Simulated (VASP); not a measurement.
GdNi, 4 atoms in the cell. The structure is orthorhombic, space group Cmcm (No. 63). The conventional cell has a = 3.778 Å, b = 10.365 Å, c = 4.221 Å, α = 90.00°, β = 90.00°, γ = 90.00°. Gd (site symmetry m2m) is surrounded by 7 Ni at 2.90 to 2.99 Å. Ni (site symmetry m2m) is surrounded by 2 Ni at 2.58 Å and 6 Gd at 2.90 to 2.92 Å. 

| Property | Result |
| --- | --- |
| Program | VASP 6.6.1 |
| Task | single point |
| Functional | PBE |
| Potentials or basis | VASP PAW PBE potentials, release 64 (Gd, Ni) |
| Cutoff | 520 eV |
| k mesh | 8 × 8 × 6 |
| Occupations | fermi-dirac, width 0.05 eV |
| Spin | collinear spin, ferromagnetic start |
| Starting moments | [8.5, 8.5, 2.5, 2.5] μB |
| Further INCAR settings | ALGO = Normal; EDIFF = 1e-06 |

Potentials or basis: VASP PAW PBE potentials, release 64 (Gd, Ni).

Launch:

```console
$ cat potpaw_PBE.64/Gd/POTCAR potpaw_PBE.64/Ni/POTCAR > POTCAR
$ mpirun -np 1 vasp_std > vasp.out
```

Hardware: 1 thread of Intel(R) Xeon(R) 6975P-C (Granite Rapids) (shared host).

Task: How long does it take, and how much memory?

Result: It took 20 min on 1 thread of Intel(R) Xeon(R) 6975P-C (Granite Rapids), on a shared host, peak memory 0.61 GiB. Counts: scf iterations 23, k points 84.
